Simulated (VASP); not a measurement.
# MgSb2O6 (P4_2/mnm) in VASP: single point with PBE

Aim: the single point of MgSb2O6 with PBE.

Everything below comes from runs of VASP 6.6.1. Logs are shortened: lines on timing, memory, paths and dates and some standing lists are left out, and cuts for length are marked.

## (1) Starting point

It takes space group P4_2/mnm (No. 136, tetragonal). Conventional cell: a = 4.732 Å, b = 4.732 Å, c = 9.390 Å, α = 90.00°, β = 90.00°, γ = 90.00°. Mg (site symmetry mmm) is surrounded by 6 O at 2.08 Å. Sb (site symmetry 2mm) is surrounded by 6 O at 2.01 to 2.02 Å. O (site symmetry m) has 2 Sb at 2.01 to 2.02 Å and 1 Mg at 2.08 Å as nearest neighbours. O (site symmetry m2m) has 2 Sb at 2.02 Å and 1 Mg at 2.08 Å as nearest neighbours.

The cell comes from a database or a generator and needn't be the stable form of this composition.

## (2) Single point, PBE

Input file INCAR:

```
SYSTEM = MgSb2O6
  PREC = Accurate
  ENCUT = 520
  EDIFF = 1E-6
  ISMEAR = 0
  SIGMA = 0.02
  LREAL = Auto
  LASPH = .True.
  NELM = 100
  ALGO = Fast
  ISIF = 2
  LWAVE = .False.
  LCHARG = .True.
  GGA = PE
  LELF = .True.
  LVHAR = .True.
  NBANDS = 63
```

Input file KPOINTS:

```
Automatic mesh
0
Gamma
  6 6 4
  0 0 0
```

Input file POSCAR:

```
MgSb2O6
1.0
    4.7317936765      0.0000000000      0.0000000000
    0.0000000000      4.7317936765      0.0000000000
    0.0000000000      0.0000000000      9.3899484512
Mg Sb O
2 4 12
Direct
    0.0000000000      0.0000000000      0.0000000000
    0.5000000000      0.5000000000      0.5000000000
    0.5000000000      0.5000000000      0.8322829012
    0.0000000000      0.0000000000      0.3322829012
    0.5000000000      0.5000000000      0.1677170988
    0.0000000000      0.0000000000      0.6677170988
    0.6974629241      0.6974629241      0.6713113427
    0.3025370759      0.3025370759      0.6713113427
    0.6974629241      0.6974629241      0.3286886573
    0.1974629241      0.8025370759      0.1713113427
    0.8025370759      0.1974629241      0.1713113427
    0.8025370759      0.1974629241      0.8286886573
    0.3101412347      0.3101412347      0.0000000000
    0.1898587653      0.8101412347      0.5000000000
    0.8101412347      0.1898587653      0.5000000000
    0.6898587653      0.6898587653      0.0000000000
    0.3025370759      0.3025370759      0.3286886573
    0.1974629241      0.8025370759      0.8286886573
```

Potentials or basis: VASP PAW PBE potentials, release 64 (Mg, Sb, O).

Launch:

```console
$ cat potpaw_PBE.64/Mg/POTCAR potpaw_PBE.64/Sb/POTCAR potpaw_PBE.64/O/POTCAR > POTCAR
$ mpirun -np 1 vasp_std > vasp.out
```

OUTCAR:

```text
SYSTEM = MgSb2O6
   PREC = Accurate
   ENCUT = 520
   EDIFF = 1E-6
   ISMEAR = 0
   LREAL = Auto
   LASPH = .True.
   NELM = 100
   ISIF = 2
   GGA = PE

 ion  position               nearest neighbor table
   1  0.000  0.000  0.000-  13 2.08  16 2.08  12 2.08  10 2.08  11 2.08  18 2.08   4 3.12   6 3.12
                             5 3.70   3 3.70   3 3.70   5 3.70   3 3.70   5 3.70   3 3.70   5 3.70
   2  0.500  0.500  0.500-  14 2.08  15 2.08   9 2.08   7 2.08   8 2.08  17 2.08   3 3.12   5 3.12
                             4 3.70   6 3.70   4 3.70   6 3.70   4 3.70   6 3.70   4 3.70   6 3.70
   3  0.500  0.500  0.832-   7 2.01   8 2.01  13 2.02  16 2.02  12 2.02  18 2.02   2 3.12   5 3.15
                             6 3.69   6 3.69   6 3.69   6 3.69   1 3.70   1 3.70   1 3.70   1 3.70
   4  0.000  0.000  0.332-  10 2.01  11 2.01  14 2.02  15 2.02   9 2.02  17 2.02   1 3.12   6 3.15
                             5 3.69   5 3.69   5 3.69   5 3.69   2 3.70   2 3.70   2 3.70   2 3.70
   5  0.500  0.500  0.168-   9 2.01  17 2.01  16 2.02  13 2.02  11 2.02  10 2.02   2 3.12   3 3.15
                             4 3.69   4 3.69   4 3.69   4 3.69   1 3.70   1 3.70   1 3.70   1 3.70
   6  0.000  0.000  0.668-  12 2.01  18 2.01  15 2.02  14 2.02   7 2.02   8 2.02   1 3.12   4 3.15
                             3 3.69   3 3.69   3 3.69   3 3.69   2 3.70   2 3.70   2 3.70   2 3.70
   7  0.697  0.697  0.671-   3 2.01   6 2.02   2 2.08
   8  0.303  0.303  0.671-   3 2.01   6 2.02   2 2.08
   9  0.697  0.697  0.329-   5 2.01   4 2.02   2 2.08
  10  0.197  0.803  0.171-   4 2.01   5 2.02   1 2.08
  11  0.803  0.197  0.171-   4 2.01   5 2.02   1 2.08
  12  0.803  0.197  0.829-   6 2.01   3 2.02   1 2.08
  13  0.310  0.310  0.000-   3 2.02   5 2.02   1 2.08
  14  0.190  0.810  0.500-   4 2.02   6 2.02   2 2.08
  15  0.810  0.190  0.500-   4 2.02   6 2.02   2 2.08
  16  0.690  0.690  0.000-   3 2.02   5 2.02   1 2.08
  17  0.303  0.303  0.329-   5 2.01   4 2.02   2 2.08
  18  0.197  0.803  0.829-   6 2.01   3 2.02   1 2.08

  LATTYP: Found a simple tetragonal cell.
 ALAT       =     4.7317936765
 C/A-ratio  =     1.9844374233

  Lattice vectors:

 A1 = (   4.7317936765,   0.0000000000,   0.0000000000)
 A2 = (   0.0000000000,   4.7317936765,   0.0000000000)
 A3 = (   0.0000000000,   0.0000000000,   9.3899484512)

Analysis of symmetry for initial positions (statically):
=====================================================================
 Subroutine PRICEL returns:
 Original cell was already a primitive cell.

 Routine SETGRP: Setting up the symmetry group for a
 simple tetragonal supercell.

 Subroutine GETGRP returns: Found 16 space group operations
 (whereof  8 operations were pure point group operations)
 out of a pool of 16 trial point group operations.

The static configuration has the point symmetry D_2h.
 The point group associated with its full space group is D_4h.
[... 160 lines left out ...]
   EFERMI =   0.00;   METHOD = LEGACY
   ISMEAR =     0;   SIGMA  =   0.02  broadening in eV -4-tet -1-fermi 0-gaus
   EFERMI_NEDOS =   21; number of points for ismear=-14 and -15
   IALGO  =     68    algorithm
   IMIX   =      4    mixing-type and parameters
     AMIX     =   0.40;   BMIX     =  1.00
     AMIX_MAG =   1.60;   BMIX_MAG =  1.00
  volume/ion in A,a.u.               =      11.68        78.82
  Fermi-wavevector in a.u.,A,eV,Ry     =   1.260647  2.382278 21.622813  1.589232
  Thomas-Fermi vector in A             =   2.394146
   LORBIT       =      0    0 simple, 1 ext, 2 COOP (PROOUT), +10 PAW based schemes
   GGA     = PE    functional components
   LHFCALC =     F    Hartree Fock is set to
   AEXX    =    0.0000 exact exchange contribution
   IVDW    =     0    specifies the selected vdW correction
   LEPSILON=     F    determine dielectric tensor
   LRPA    =     F    only Hartree local field effects (RPA)
 non-spin polarized calculation
 RMM-DIIS sequential band-by-band and
 Gauss-broadening in eV      SIGMA  =   0.02
  energy-cutoff  :      520.00
  volume of cell :      210.24
 maximum number of plane-waves:      5691
 NGX is ok and might be reduce to    36
   NGX = 17   NGY = 17   NGZ = 35

 number of electron      95.9999961 magnetization

 Free energy of the ion-electron system (eV)
  ---------------------------------------------------
  ext. energy  EPLUGINS =         0.00000000
  ---------------------------------------------------
  free energy    TOTEN  =      -110.73320287 eV

  energy without entropy =     -110.73320287  energy(sigma->0) =     -110.73320287

 E-fermi :   4.9716     XC(G=0): -10.6989

 val. band max:        4.8559805461   @ k =   0.0000   0.0000   0.0000
 cond. band min:       5.8591572335   @ k =   0.0000   0.0000   0.0000
 fundamental gap:      1.0031766874
 Fermi energy:         4.9716295239

 k-point     1 :       0.0000    0.0000    0.0000
  band No.  band energies     occupation
      1     -14.7277      2.00000
      2     -14.0437      2.00000
      3     -13.7077      2.00000
      4     -12.6339      2.00000
      5     -12.4718      2.00000
      6     -12.4718      2.00000
[... 1501 lines left out ...]
     59      13.2495      0.00000
     60      13.2495      0.00000

 [... further k-points ...]

 [bands above 60 left out]

------------------------ aborting loop because EDIFF is reached ----------------------------------------

  FORCE on cell =-STRESS in cart. coord.  units (eV):
  Direction    XX          YY          ZZ          XY          YZ          ZX
  --------------------------------------------------------------------------------------
  -------------------------------------------------------------------------------------
  Total       -0.5493159     -0.5493159     -0.7508139      0.0000000      0.0000000      0.0000000
  in kB       -4.1861801     -4.1861801     -5.7217397      0.0000000      0.0000000      0.0000000
  external PRESSURE =      -4.6980333 kB  Pullay stress =       0.0000000 kB

 VOLUME and BASIS-vectors are now :
 -----------------------------------------------------------------------------
  energy-cutoff  :      520.00
  volume of cell :      210.24
      direct lattice vectors                 reciprocal lattice vectors
     4.731793676  0.000000000  0.000000000     0.211336349  0.000000000  0.000000000
     0.000000000  4.731793676  0.000000000     0.000000000  0.211336349  0.000000000
     0.000000000  0.000000000  9.389948451     0.000000000  0.000000000  0.106496857

 POSITION                                       TOTAL-FORCE (eV/Angst)
 -----------------------------------------------------------------------------------
      0.00000      0.00000      0.00000        -0.000000      0.000000     -0.000000
      2.36590      2.36590      4.69497        -0.000000      0.000000     -0.000000
      2.36590      2.36590      7.81509        -0.000000      0.000000      0.020456
      0.00000      0.00000      3.12012        -0.000000      0.000000      0.020456
      2.36590      2.36590      1.57485        -0.000000      0.000000     -0.020456
      0.00000      0.00000      6.26983        -0.000000      0.000000     -0.020456
[... 10 lines left out ...]
      1.43154      1.43154      3.08637         0.003162      0.003162      0.010206
      0.93435      3.79744      7.78134        -0.003162      0.003162      0.010206
 -----------------------------------------------------------------------------------
    total drift:                               -0.000000      0.000000     -0.000000

  FREE ENERGIE OF THE ION-ELECTRON SYSTEM (eV)
  ---------------------------------------------------
  free  energy   TOTEN  =      -110.7332028708 eV

  energy  without entropy=     -110.7332028708  energy(sigma->0) =     -110.73320287
```

OSZICAR:

```text
N       E                     dE             d eps       ncg     rms          rms(c)
DAV:   1     0.737613071484E+03    0.73761E+03   -0.46789E+04  3876   0.141E+03
DAV:   2    -0.657464394540E+02   -0.80336E+03   -0.77956E+03  4757   0.311E+02
DAV:   3    -0.128914450552E+03   -0.63168E+02   -0.62466E+02  4496   0.102E+02
DAV:   4    -0.130003866680E+03   -0.10894E+01   -0.10856E+01  4456   0.145E+01
DAV:   5    -0.130029220237E+03   -0.25354E-01   -0.25336E-01  4465   0.219E+00    0.292E+01
RMM:   6    -0.110296423519E+03    0.19733E+02   -0.66655E+01  3844   0.287E+01    0.113E+01
RMM:   7    -0.110798652048E+03   -0.50223E+00   -0.79368E+00  4339   0.976E+00    0.599E+00
RMM:   8    -0.110704209174E+03    0.94443E-01   -0.99704E-01  4321   0.418E+00    0.108E+00
RMM:   9    -0.110727158887E+03   -0.22950E-01   -0.22754E-01  4512   0.182E+00    0.799E-01
RMM:  10    -0.110746117277E+03   -0.18958E-01   -0.15976E-01  4409   0.137E+00    0.762E-01
RMM:  11    -0.110733018058E+03    0.13099E-01   -0.34346E-02  4299   0.738E-01    0.195E-01
RMM:  12    -0.110733108909E+03   -0.90850E-04   -0.11387E-02  4434   0.438E-01    0.138E-01
RMM:  13    -0.110733257564E+03   -0.14866E-03   -0.12801E-03  4566   0.145E-01    0.625E-02
RMM:  14    -0.110733224256E+03    0.33308E-04   -0.31038E-04  4592   0.630E-02    0.661E-02
RMM:  15    -0.110733203222E+03    0.21035E-04   -0.90697E-05  4483   0.364E-02    0.232E-02
RMM:  16    -0.110733201685E+03    0.15364E-05   -0.47220E-05  4537   0.249E-02    0.111E-02
RMM:  17    -0.110733202953E+03   -0.12672E-05   -0.11976E-05  4129   0.128E-02    0.462E-03
RMM:  18    -0.110733202871E+03    0.81794E-07   -0.25048E-06  3099   0.499E-03
   1 F= -.11073320E+03 E0= -.11073320E+03  d E =-.235891E-18
```

stdout:

```text
POSCAR found type information on POSCAR MgSbO
 POSCAR found :  3 types and      18 ions
 scaLAPACK will be used
 LDA part: xc-table for (Slater+PW92), standard interpolation
 POSCAR, INCAR and KPOINTS ok, starting setup
 FFT: planning ... GRIDC
 FFT: planning ... GRID_SOFT
 FFT: planning ... GRID
 WAVECAR not read
 entering main loop
```

Wall time 3.5 min (1 thread of Intel Xeon 6975P-C (Granite Rapids), shared host); peak memory 0.44 GiB.

Results:

```yaml
Free_energy: -110.7332 eV
Pressure: -0.5 GPa
Largest_force: 0.020 eV/Å
Band_gap_on_the_k_mesh: 1.00 eV, direct
```

Forces in eV/Å, atoms in the order of the input:
```
Mg   0.000  0.000  0.000
Mg   0.000  0.000  0.000
Sb   0.000  0.000  0.020
Sb   0.000  0.000  0.020
Sb   0.000  0.000 -0.020
Sb   0.000  0.000 -0.020
O   -0.003 -0.003 -0.010
O    0.003  0.003 -0.010
O   -0.003 -0.003  0.010
O   -0.003  0.003 -0.010
O    0.003 -0.003 -0.010
O    0.003 -0.003  0.010
O   -0.008 -0.008  0.000
O    0.008 -0.008  0.000
O   -0.008  0.008  0.000
O    0.008  0.008  0.000
O    0.003  0.003  0.010
O   -0.003  0.003  0.010
```

Caveat: spin-orbit coupling is left out, which moves the levels of the heavy elements. A k mesh can miss the band edges.
